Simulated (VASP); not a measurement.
# Gap, carriers and strain in SnBr2

Aim: the gap of SnBr2, the masses at its band edges and their response to strain. The start is a computed cell from the Materials Project.

Calculated with VASP 6.6.1; PBEsol; plane waves and PAW (Sn_d, Br), in the first sound run; inputs show where later runs differ.

This is a report of a sequence of runs, with most program output left out.

## 1. Set-up

The structure is trigonal, space group P-3m1 (No. 164). The conventional cell has a = 4.330 Å, b = 4.330 Å, c = 6.560 Å, α = 90.00°, β = 90.00°, γ = 120.00°. Nearest to Sn lie 6 Br at 3.01 Å. Nearest to Br lie 3 Sn at 3.01 Å. Farther neighbours and most contacts between anions are not listed.

## 2. Relaxation of the atoms

The cell is kept as given; the atoms are relaxed first, so that no residual force shifts the band edges.

File INCAR:

```
SYSTEM = SnBr2
PREC = Accurate
ENCUT = 400
EDIFF = 1E-06
NELM = 100
ISMEAR = 0
SIGMA = 0.02
LREAL = .FALSE.
ALGO = Normal
GGA = PS
NBANDS = 20
LORBIT = 11
LWAVE = .FALSE.
LCHARG = .FALSE.
KPAR = 4
IBRION = 2
NSW = 40
ISIF = 2
EDIFFG = -0.005
```

File POSCAR:

```
SnBr2
1.0
    4.3298098040      0.0000000000      0.0000000000
   -2.1649049020      3.7497252830      0.0000000000
    0.0000000000      0.0000000000      6.5599050000
Sn Br
1 2
Direct
    0.0000000000      0.0000000000      0.5000000000
    0.6666666670      0.3333333330      0.2449960000
    0.3333333330      0.6666666670      0.7550040000
```

File KPOINTS:

```
Automatic mesh
0
Gamma
8 8 4
0 0 0
```

Potentials, in the order of the species: Sn_d and Br (PBE family, release 64).

Run with:

```bash
> mpirun -np 4 vasp_std
```

Run time: 17 s. Hardware: 4 MPI ranks of Intel Xeon 6975P-C (Granite Rapids), shared host; peak memory 0.85 GiB; 65 s of CPU time.

The gap is read on the k-mesh alone, so it is an upper bound where the band edges lie off the mesh. The PAW data sets were made with PBE, which is usual practice but a small mismatch for other functionals. The run keeps the 12 symmetry operations of its start, so it cannot find a distortion of lower symmetry.

The steps of the relaxation:

```csv
step,energy less that of the first step (eV),largest force (eV/Å)
1,0.0000,0.1364
2,-0.0016,0.1120
3,-0.0046,0.0378
4,-0.0016,0.1137
5,-0.0050,0.0005
```

The atoms that moved most (Å):

```csv
atom,dx,dy,dz,length
Br3,0.000,0.000,-0.036,0.036
Br2,0.000,0.000,0.036,0.036
```

Final coordinates:

```
Sn Br
1.0
     4.32981    0.00000    0.00000
    -2.16490    3.74973    0.00000
     0.00000    0.00000    6.55990
Sn Br
1 2
Direct
  0.00000 0.00000 0.50000
  0.66667 0.33333 0.25051
  0.33333 0.66667 0.74949
```

This step gave:

```yaml
scf_cycles: 37
electrons: 28
bands: 20
irreducible_k_points: 35
symmetry_operations: 12
free_energy_toten: -10.15 eV
fermi_energy: 1.285 eV
pressure: -0.3187 GPa
metallic: no
valence_top_at_k: 0.375, 0.25, 0.5
conduction_bottom_at_k: 0, 0, 0.5
least_direct_gap_at_k: 0, 0, 0.5
gap_on_the_k_mesh: 1.825 eV
least_direct_gap_on_the_k_mesh: 2.056 eV
```

The relaxation ends 1.7 meV an atom lower, with a largest force of 5.1e-4 eV/Å.

## 3. Bands on a dense mesh

A dense even mesh and a path are solved together, since either alone can miss a band edge.

Edit INCAR of step 2 so:

```diff
@@ -10,3 +10,3 @@
 GGA = PS
-NBANDS = 20
+NBANDS = 27
 LORBIT = 11
@@ -15,5 +15,2 @@
 KPAR = 4
-IBRION = 2
-NSW = 40
 ISIF = 2
-EDIFFG = -0.005
```

File POSCAR:

```
SnBr2
1.0
    4.3298098040      0.0000000000      0.0000000000
   -2.1649049020      3.7497252830      0.0000000000
    0.0000000000      0.0000000000      6.5599050000
Sn Br
1 2
Direct
    0.0000000000      0.0000000000      0.5000000000
    0.6666666670      0.3333333330      0.2505099440
    0.3333333330      0.6666666670      0.7494900560
```

File KPOINTS:

```
Automatic mesh
0
Gamma
10 10 6
0 0 0
```

File KPOINTS_OPT:

```
Line mode
24
Line-mode
Reciprocal
  0.00000000   0.00000000   0.00000000 GAMMA
  0.50000000   0.00000000   0.00000000 M

  0.50000000   0.00000000   0.00000000 M
  0.33333333   0.33333333   0.00000000 K

  0.33333333   0.33333333   0.00000000 K
  0.00000000   0.00000000   0.00000000 GAMMA

  0.00000000   0.00000000   0.00000000 GAMMA
  0.00000000   0.00000000   0.50000000 A

  0.00000000   0.00000000   0.50000000 A
  0.50000000   0.00000000   0.50000000 L

  0.50000000   0.00000000   0.50000000 L
  0.33333333   0.33333333   0.50000000 H

  0.33333333   0.33333333   0.50000000 H
  0.00000000   0.00000000   0.50000000 A

  0.50000000   0.00000000   0.50000000 L
  0.50000000   0.00000000   0.00000000 M

  0.33333333   0.33333333   0.00000000 K
  0.33333333   0.33333333   0.50000000 H
```

Run with:

```bash
> mpirun -np 4 vasp_std
```

It took 37 s on 4 MPI ranks; peak memory 1.3 GiB; 2.4 min of CPU time.

Numbers from this step:

```
SCF cycles                        : 12
bands                             : 27
irreducible k-points              : 72
Fermi energy                      : 1.359 eV
pressure                          : -0.3160 GPa
least gap on mesh and path        : 1.752 eV
least direct gap on mesh and path : 2.056 eV
valence top at k                  : 0.3333, 0.3333, 0.5
```

Electronic bands along the path, in eV, zero at the valence-band top; v1 is the highest filled band, c1 the lowest empty one:

```csv
point,v4,v3,v2,v1,c1,c2,c3,c4
Γ,-1.83,-1.83,-1.40,-1.18,1.98,3.47,3.47,6.62
0.48 of the way,-2.47,-1.63,-1.50,-0.28,2.58,3.50,3.82,6.44
M,-2.82,-1.90,-1.67,-0.50,2.71,4.02,4.67,5.58
0.48 of the way,-2.80,-1.99,-1.93,-0.38,3.29,4.09,4.59,5.93
K,-2.95,-2.10,-2.10,-0.34,4.14,4.14,4.41,6.69
0.52 of the way,-2.10,-2.04,-1.50,-0.22,3.10,3.20,4.01,6.55
Γ,-1.83,-1.83,-1.40,-1.18,1.98,3.47,3.47,6.62
0.48 of the way,-1.92,-1.77,-1.77,-0.64,1.88,3.42,3.42,6.92
A,-1.95,-1.73,-1.73,-0.30,1.75,3.35,3.35,7.48
0.48 of the way,-2.19,-2.01,-1.77,-0.36,2.72,3.81,3.86,6.54
L,-2.39,-1.87,-1.81,-0.65,2.93,4.17,4.27,6.19
0.48 of the way,-2.76,-1.73,-1.63,-0.31,3.25,3.90,4.21,6.67
H,-3.18,-1.59,-1.59,0.00,3.55,3.55,4.29,7.72
0.52 of the way,-2.29,-1.85,-1.80,-0.27,2.97,3.64,4.06,6.60
A,-1.95,-1.73,-1.73,-0.30,1.75,3.35,3.35,7.48
jump to L,-2.39,-1.87,-1.81,-0.65,2.93,4.17,4.27,6.19
0.52 of the way,-2.66,-1.76,-1.76,-0.63,2.83,4.14,4.43,5.85
M,-2.82,-1.90,-1.67,-0.50,2.71,4.02,4.67,5.58
jump to K,-2.95,-2.10,-2.10,-0.34,4.14,4.14,4.41,6.69
0.52 of the way,-3.08,-1.81,-1.81,-0.16,3.82,3.82,4.35,7.05
H,-3.18,-1.59,-1.59,0.00,3.55,3.55,4.29,7.72
```

Of the projections kept (Sn, Br), the largest for each band there; the rest of the weight can lie on other orbitals:

```csv
point,v4,v3,v2,v1,c1,c2,c3,c4
Γ,Br 0.97,Br 0.97,Br 0.95,Br 0.68,Sn 0.78,Sn 0.80,Sn 0.80,Br 0.55
M,Br 0.87,Br 0.96,Br 0.97,Br 0.67,Sn 0.66,Sn 0.68,Sn 0.53,Br 0.63
K,Br 0.81,Br 0.98,Br 0.98,Br 0.68,Sn 0.52,Sn 0.52,Sn 0.61,Br 0.77
Γ,Br 0.97,Br 0.97,Br 0.95,Br 0.68,Sn 0.78,Sn 0.80,Sn 0.80,Br 0.55
A,Br 0.91,Br 0.97,Br 0.97,Br 0.72,Sn 0.81,Sn 0.82,Sn 0.82,Br 0.61
L,Br 0.85,Br 0.97,Br 0.95,Br 0.67,Sn 0.54,Sn 0.64,Sn 0.65,Br 0.58
```

At this level the gap is 1.75 eV.

The path shows an indirect gap of 1.75 eV (valence top at H, conduction bottom at A). The least direct gap is 2.06 eV.

## 4. Effective masses

Masses follow from the curvature at each edge; two step lengths test the parabola and the numerical noise.

File INCAR:

```
SYSTEM = SnBr2
PREC = Accurate
ENCUT = 400
EDIFF = 1E-08
NELM = 100
ISMEAR = 0
SIGMA = 0.02
LREAL = .FALSE.
ALGO = Normal
GGA = PS
NBANDS = 20
LORBIT = 11
LWAVE = .FALSE.
LCHARG = .FALSE.
KPAR = 4
```

POSCAR is that of step 3.

File KPOINTS:

```
Automatic mesh
0
Gamma
8 8 4
0 0 0
```

File KPOINTS_OPT:

```
points round the band edges
26
Reciprocal
  0.3333333300   0.3333333300   0.5000000000 1
  0.0000000000   0.0000000000   0.5000000000 1
  0.3278204449   0.3360897725   0.5000000000 1
  0.3388462151   0.3305768875   0.5000000000 1
  0.3333333300   0.3285590315   0.5000000000 1
  0.3333333300   0.3381076285   0.5000000000 1
  0.3333333300   0.3333333300   0.4916476695 1
  0.3333333300   0.3333333300   0.5083523305 1
  0.3126600110   0.3436699895   0.5000000000 1
  0.3540066490   0.3229966705   0.5000000000 1
  0.3333333300   0.3154297106   0.5000000000 1
  0.3333333300   0.3512369494   0.5000000000 1
  0.3333333300   0.3333333300   0.4686787608 1
  0.3333333300   0.3333333300   0.5313212392 1
 -0.0055128851   0.0027564425   0.5000000000 1
  0.0055128851  -0.0027564425   0.5000000000 1
  0.0000000000  -0.0047742985   0.5000000000 1
  0.0000000000   0.0047742985   0.5000000000 1
  0.0000000000   0.0000000000   0.4916476695 1
  0.0000000000   0.0000000000   0.5083523305 1
 -0.0206733190   0.0103366595   0.5000000000 1
  0.0206733190  -0.0103366595   0.5000000000 1
  0.0000000000  -0.0179036194   0.5000000000 1
  0.0000000000   0.0179036194   0.5000000000 1
  0.0000000000   0.0000000000   0.4686787608 1
  0.0000000000   0.0000000000   0.5313212392 1
```

Run with:

```bash
> mpirun -np 4 vasp_std
```

Elapsed: 11 s, on 4 MPI ranks; peak memory 0.94 GiB.

Numbers from this step:

```yaml
scf_cycles: 16
bands: 20
irreducible_k_points: 35
fermi_energy: 1.285 eV
pressure: -0.3177 GPa
```

Central differences; holes have negative curvature. Effective masses along the Cartesian axes:

```csv
edge,band from the gap,direction,step (Å⁻¹),mass (electron masses)
VBM,-1,x,0.008,-0.8541
VBM,-1,y,0.008,-0.8541
VBM,-1,z,0.008,-1.076
VBM,-1,x,0.03,-0.8724
VBM,-1,y,0.03,-0.872
VBM,-1,z,0.03,-1.079
CBM,1,x,0.008,0.2989
CBM,1,y,0.008,0.2989
CBM,1,z,0.008,1.383
CBM,1,x,0.03,0.3004
CBM,1,y,0.03,0.3004
CBM,1,z,0.03,1.391
```

The run ends at a pressure of -0.32 GPa.

## 5. Bands with spin-orbit coupling

This step: PBEsol, spin-orbit coupling; plane waves and PAW (Sn_d, Br) (VASP 6.6.1).

Spin-orbit coupling can split and shift the band edges, more so for heavy elements, so the bands are solved again with spinors.

File INCAR:

```
SYSTEM = SnBr2
PREC = Accurate
ENCUT = 400
EDIFF = 1E-06
NELM = 100
ISMEAR = 0
SIGMA = 0.02
LREAL = .FALSE.
ALGO = Normal
GGA = PS
LNONCOLLINEAR = .TRUE.
MAGMOM = 0 0 0 0 0 0 0 0 0
NBANDS = 40
GGA_COMPAT = .FALSE.
LASPH = .TRUE.
LSORBIT = .TRUE.
LORBIT = 11
LWAVE = .FALSE.
LCHARG = .FALSE.
KPAR = 4
ISIF = 2
```

POSCAR is that of step 4.

KPOINTS is that of step 4.

File KPOINTS_OPT:

```
Line mode
16
Line-mode
Reciprocal
  0.00000000   0.00000000   0.00000000 GAMMA
  0.50000000   0.00000000   0.00000000 M

  0.50000000   0.00000000   0.00000000 M
  0.33333333   0.33333333   0.00000000 K

  0.33333333   0.33333333   0.00000000 K
  0.00000000   0.00000000   0.00000000 GAMMA

  0.00000000   0.00000000   0.00000000 GAMMA
  0.00000000   0.00000000   0.50000000 A

  0.00000000   0.00000000   0.50000000 A
  0.50000000   0.00000000   0.50000000 L

  0.50000000   0.00000000   0.50000000 L
  0.33333333   0.33333333   0.50000000 H

  0.33333333   0.33333333   0.50000000 H
  0.00000000   0.00000000   0.50000000 A

  0.50000000   0.00000000   0.50000000 L
  0.50000000   0.00000000   0.00000000 M

  0.33333333   0.33333333   0.00000000 K
  0.33333333   0.33333333   0.50000000 H
```

Run with:

```bash
> mpirun -np 4 vasp_ncl
```

It took 1.9 min on 4 MPI ranks; peak memory 1.9 GiB.

LASPH is switched on together with spin-orbit coupling, so the change from the scalar run holds both.

This step gave:

* SCF cycles: 13
* bands: 40
* free energy (TOTEN): -10.24 eV
* Fermi energy: 1.325 eV
* pressure: -0.3039 GPa
* least gap on mesh and path: 1.705 eV
* least direct gap on mesh and path: 1.994 eV

The spin moment in the PAW sphere vanishes on all atoms.

On-site spin-orbit energy by atom:

```csv
atom,on-site spin-orbit energy (eV)
Sn1,-0.0733
Br2,-0.0575
Br3,-0.0575
```

The electronic bands at the labelled points (eV, zero at the valence-band top; v1 is the highest filled band, c1 the lowest empty one):

```csv
point,v4,v3,v2,v1,c1,c2,c3,c4
Γ,-1.34,-1.34,-1.15,-1.15,1.92,1.92,3.28,3.28
0.47 of the way,-1.42,-1.42,-0.28,-0.28,2.53,2.53,3.43,3.43
M,-1.61,-1.61,-0.48,-0.48,2.67,2.67,4.02,4.02
0.47 of the way,-1.84,-1.84,-0.38,-0.38,3.22,3.22,4.08,4.08
K,-2.06,-2.06,-0.35,-0.35,3.97,3.97,4.22,4.22
0.53 of the way,-1.47,-1.47,-0.22,-0.22,2.94,2.94,3.24,3.24
Γ,-1.34,-1.34,-1.15,-1.15,1.92,1.92,3.28,3.28
0.47 of the way,-1.63,-1.63,-0.63,-0.63,1.83,1.83,3.23,3.23
A,-1.59,-1.59,-0.29,-0.29,1.70,1.70,3.16,3.16
0.47 of the way,-1.71,-1.71,-0.35,-0.35,2.65,2.65,3.71,3.71
L,-1.70,-1.70,-0.63,-0.63,2.89,2.89,4.09,4.09
0.47 of the way,-1.59,-1.59,-0.32,-0.32,3.18,3.18,3.89,3.89
H,-1.54,-1.54,0.00,0.00,3.40,3.40,3.65,3.65
0.53 of the way,-1.73,-1.73,-0.27,-0.27,2.88,2.88,3.63,3.63
A,-1.59,-1.59,-0.29,-0.29,1.70,1.70,3.16,3.16
jump to L,-1.70,-1.70,-0.63,-0.63,2.89,2.89,4.09,4.09
0.53 of the way,-1.62,-1.62,-0.61,-0.61,2.78,2.78,4.11,4.11
M,-1.61,-1.61,-0.48,-0.48,2.67,2.67,4.02,4.02
jump to K,-2.06,-2.06,-0.35,-0.35,3.97,3.97,4.22,4.22
0.53 of the way,-1.76,-1.76,-0.15,-0.15,3.65,3.65,3.90,3.90
H,-1.54,-1.54,0.00,0.00,3.40,3.40,3.65,3.65
```

Of the projections kept (Sn, Br), the largest for each band there; the rest of the weight can lie on other orbitals:

```csv
point,v4,v3,v2,v1,c1,c2,c3,c4
Γ,Br 0.94,Br 0.94,Br 0.69,Br 0.69,Sn 0.78,Sn 0.78,Sn 0.80,Sn 0.80
M,Br 0.97,Br 0.97,Br 0.68,Br 0.68,Sn 0.66,Sn 0.66,Sn 0.67,Sn 0.67
K,Br 0.97,Br 0.97,Br 0.68,Br 0.68,Sn 0.53,Sn 0.53,Sn 0.52,Sn 0.52
Γ,Br 0.94,Br 0.94,Br 0.69,Br 0.69,Sn 0.78,Sn 0.78,Sn 0.80,Sn 0.80
A,Br 0.97,Br 0.97,Br 0.72,Br 0.72,Sn 0.81,Sn 0.81,Sn 0.82,Sn 0.82
L,Br 0.96,Br 0.96,Br 0.68,Br 0.68,Sn 0.55,Sn 0.55,Sn 0.63,Sn 0.63
```

## 6. Effective masses with spin-orbit coupling

The masses are taken again with the coupling, at the edges of the step before.

Edit INCAR of step 5 so:

```diff
@@ -3,3 +3,3 @@
 ENCUT = 400
-EDIFF = 1E-06
+EDIFF = 1E-08
 NELM = 100
@@ -20,2 +20 @@
 KPAR = 4
-ISIF = 2
```

POSCAR is that of step 5.

KPOINTS is that of step 5.

File KPOINTS_OPT:

```
points round the band edges
26
Reciprocal
  0.3333333300   0.3333333300   0.5000000000 1
  0.0000000000   0.0000000000   0.5000000000 1
  0.3278204449   0.3360897725   0.5000000000 1
  0.3388462151   0.3305768875   0.5000000000 1
  0.3333333300   0.3285590315   0.5000000000 1
  0.3333333300   0.3381076285   0.5000000000 1
  0.3333333300   0.3333333300   0.4916476695 1
  0.3333333300   0.3333333300   0.5083523305 1
  0.3126600110   0.3436699895   0.5000000000 1
  0.3540066490   0.3229966705   0.5000000000 1
  0.3333333300   0.3154297106   0.5000000000 1
  0.3333333300   0.3512369494   0.5000000000 1
  0.3333333300   0.3333333300   0.4686787608 1
  0.3333333300   0.3333333300   0.5313212392 1
 -0.0055128851   0.0027564425   0.5000000000 1
  0.0055128851  -0.0027564425   0.5000000000 1
  0.0000000000  -0.0047742985   0.5000000000 1
  0.0000000000   0.0047742985   0.5000000000 1
  0.0000000000   0.0000000000   0.4916476695 1
  0.0000000000   0.0000000000   0.5083523305 1
 -0.0206733190   0.0103366595   0.5000000000 1
  0.0206733190  -0.0103366595   0.5000000000 1
  0.0000000000  -0.0179036194   0.5000000000 1
  0.0000000000   0.0179036194   0.5000000000 1
  0.0000000000   0.0000000000   0.4686787608 1
  0.0000000000   0.0000000000   0.5313212392 1
```

Run with:

```bash
> mpirun -np 4 vasp_ncl
```

The job ended after 60 s (4 MPI ranks; peak memory 1.9 GiB; 3.4 min of CPU time).

Numbers from this step:

| Item | Value |
| --- | --- |
| SCF cycles | 15 |
| pressure | -0.3121 GPa |

The spin moment in the PAW sphere vanishes on all atoms.

On-site spin-orbit energy by atom:

```csv
atom,on-site spin-orbit energy (eV)
Sn1,-0.0733
Br2,-0.0575
Br3,-0.0575
```

Central differences; holes have negative curvature. Effective masses along the Cartesian axes:

```csv
edge,band from the gap,direction,step (Å⁻¹),mass (electron masses)
VBM,-1,x,0.008,-0.8641
VBM,-2,x,0.008,-0.8641
VBM,-1,y,0.008,-0.8641
VBM,-2,y,0.008,-0.8641
VBM,-1,z,0.008,-1.068
VBM,-2,z,0.008,-1.068
VBM,-1,x,0.03,-0.8826
VBM,-2,x,0.03,-0.8826
VBM,-1,y,0.03,-0.8823
VBM,-2,y,0.03,-0.8823
VBM,-1,z,0.03,-1.071
VBM,-2,z,0.03,-1.071
CBM,1,x,0.008,0.2979
CBM,2,x,0.008,0.2979
CBM,1,y,0.008,0.298
CBM,2,y,0.008,0.298
CBM,1,z,0.008,1.436
CBM,2,z,0.008,1.436
CBM,1,x,0.03,0.2995
CBM,2,x,0.03,0.2995
CBM,1,y,0.03,0.2995
CBM,2,y,0.03,0.2995
CBM,1,z,0.03,1.446
CBM,2,z,0.03,1.446
```

## 7. Dielectric tensor, Born charges and zone-centre modes

This step: PBEsol; plane waves and PAW (Sn_d, Br) (VASP 6.6.1).

Perturbation theory gives the screening, the Born charges and the zone-centre modes; it wants a tight threshold.

File INCAR:

```
SYSTEM = SnBr2
PREC = Accurate
ENCUT = 400
EDIFF = 1E-08
NELM = 100
ISMEAR = 0
SIGMA = 0.02
LREAL = .FALSE.
ALGO = Normal
GGA = PS
NBANDS = 20
LORBIT = 11
LWAVE = .FALSE.
LCHARG = .FALSE.
KPAR = 4
IBRION = 8
LEPSILON = .TRUE.
```

POSCAR is that of step 6.

File KPOINTS:

```
Automatic mesh
0
Gamma
10 10 6
0 0 0
```

Run with:

```bash
> mpirun -np 4 vasp_std
```

It took 5.2 min on 4 MPI ranks; peak memory 4 GiB.

Energies printed during the response cycles are not total energies of the cell. The dielectric response converges more slowly with the mesh than energies do, so tensor and charges may still move on a finer one.

This step gave:

```
bands                     : 20
irreducible k-points      : 72
pressure of the cell      : -0.3173 GPa
largest force of the cell : 4.07e-5 eV/Å
Fermi energy              : 1.403 eV
valence top at k          : 0.3, 0.3, 0.5
gap on the k-mesh         : 1.786 eV
```

Electronic dielectric tensor with local fields:

```
5.69 0.00 0.00
0.00 5.69 0.00
0.00 0.00 3.67
```

Ionic part of the static dielectric tensor:

```
34.66  0.00  0.00
 0.00 34.66  0.00
 0.00  0.00  0.68
```

Born effective charge (e), principal values of the symmetric part by kind of site:

```csv
atom,atoms with these values,low,middle,high,mean
Sn1,1,1.47,4.28,4.28,3.34
Br2,2,-2.14,-2.14,-0.73,-1.67
```

In full for Br2:

```
-2.14  0.00  0.00
 0.00 -2.14  0.00
 0.00  0.00 -0.73
```

Lines of the infrared spectrum (strongest = 100):

```csv
position (cm⁻¹),lines merged,"squared mode dipole, relative"
60,2,100
96,2,0.0
114,1,0.0
147,1,5.9
```

Transverse limit, no LO-TO splitting. The modes at Γ (shares of kinetic energy by element, %):

```csv
mode,frequency (cm⁻¹),symmetry,IR,Sn %,Br %
1,-1.0,acoustic,7.4e-5,41,59
2,-1.0,acoustic,7.4e-5,41,59
3,-1.0,acoustic,1.4e-6,43,57
4,59.7,Eu,0.27,59,41
5,59.7,Eu,0.27,59,41
6,95.9,Eg,0,0,100
7,95.9,Eg,0,0,100
8,114.1,A1g,0,0,100
9,146.8,A2u,0.032,57,43
```

Displacements in mode 4 (59.7 cm⁻¹), the largest set to 1:
```
Sn1  0.00  1.00  0.00
Br2  0.00 -0.72  0.00
Br3  0.00 -0.72  0.00
```

Displacements in mode 9 (146.8 cm⁻¹), the largest set to 1:
```
Sn1  0.00  0.00 -1.00
Br2  0.00  0.00  0.75
Br3  0.00  0.00  0.75
```

(Part 1 of 3 ends here.)

[Lines on the potential files, build, host, timing and source positions are cut from VASP's logs without a mark.]

[Logs are printed without paths, hosts, clocks, repeated set-up lines and the standing remarks that a program may print on its own settings, such as how far it seeks lower states.]

[Hosts, paths, dates, database ids (printed as entryN), source tags and the programs' standing remarks are cut or masked in the printed files.]

[In band tables of VASP the shares of atoms and orbitals are scaled to a sum of 1 inside the atoms' spheres.]
